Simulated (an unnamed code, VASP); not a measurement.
BeCd: VASP beside the unnamed code

INCAR

```
SYSTEM = BeCd
  PREC = Accurate
  ENCUT = 520
  EDIFF = 1E-6
  ISMEAR = 0
  SIGMA = 0.1
  LREAL = .False.
  LASPH = .True.
  NELM = 100
  ALGO = Fast
  ISIF = 2
  LWAVE = .False.
  LCHARG = .False.
  GGA = PE
  NBANDS = 14
```

The input KPOINTS:

```
Automatic mesh
0
Gamma
  6 6 6
  0 0 0
```

POSCAR

```
BeCd
1.0
    3.3207155663      0.0000000000      0.0000000000
    0.0000000000      3.3207155663      0.0000000000
    0.0000000000      0.0000000000      3.3207155663
Be Cd
1 1
Direct
    0.0000000000      0.0000000000      0.0000000000
    0.5000000000      0.5000000000      0.5000000000
```

Input for the unnamed code:

```yaml
crystal:
  lattice:
    - [3.3207155663, 0.0, 0.0]
    - [0.0, 3.3207155663, 0.0]
    - [0.0, 0.0, 3.3207155663]
  atoms:
    - { symbol: Be, position: [0.0, 0.0, 0.0] }
    - { symbol: Cd, position: [0.5, 0.5, 0.5] }
basis:
  ecutwfc: 420
kpoints:
  mp_grid: { grid: [6, 6, 6] }
hamiltonian:
  xc: pbe
scf:
  occupations: { method: gaussian, width: 0.1 }
output:
  forces: true
  stress: true
  eigenvalues: true
```

Alike in both runs: task single point; functional PBE; k mesh 6 × 6 × 6; occupations gaussian, width 0.1 eV; no spin polarisation.

|  | VASP | unnamed code |
| --- | --- | --- |
| version | VASP 6.6.1 | unnamed code |
| potentials or method | VASP PAW PBE potentials, release 64 (Be, Cd) | scalar-relativistic, plane waves, PAW |
| plane-wave cutoff (eV) | 520 | 420 |
| valence electrons in the cell | 14 | 22 |

|  | VASP | unnamed code | unnamed code less VASP |
| --- | --- | --- | --- |
| gap on the k mesh at the Fermi level (eV) | none | none | - |
| pressure (GPa) | -8.6 | -8.8 | -0.21 |

A gap of «none» marks a metal or a gap that the smearing closes. The two sets of potentials don't hold the same shells in valence.

How long it took:

|  | VASP | unnamed code |
| --- | --- | --- |
| wall time | not given | 0.52 s |
| run on | 1 core | 1 thread |
| processor | Intel Xeon Platinum 8488C (Sapphire Rapids) | not recorded |
| launch command | `mpirun -np 1 vasp_std > vasp.out` | `dft run input.yaml --threads 1 --pin off --max-ram 1331MiB --backend cpu --events-out ev --progress --plain --runs-dir out` |

Each time is that of a single run on a shared host, so it is rough. A time includes anything else that the run computed. The unnamed code was a development build.
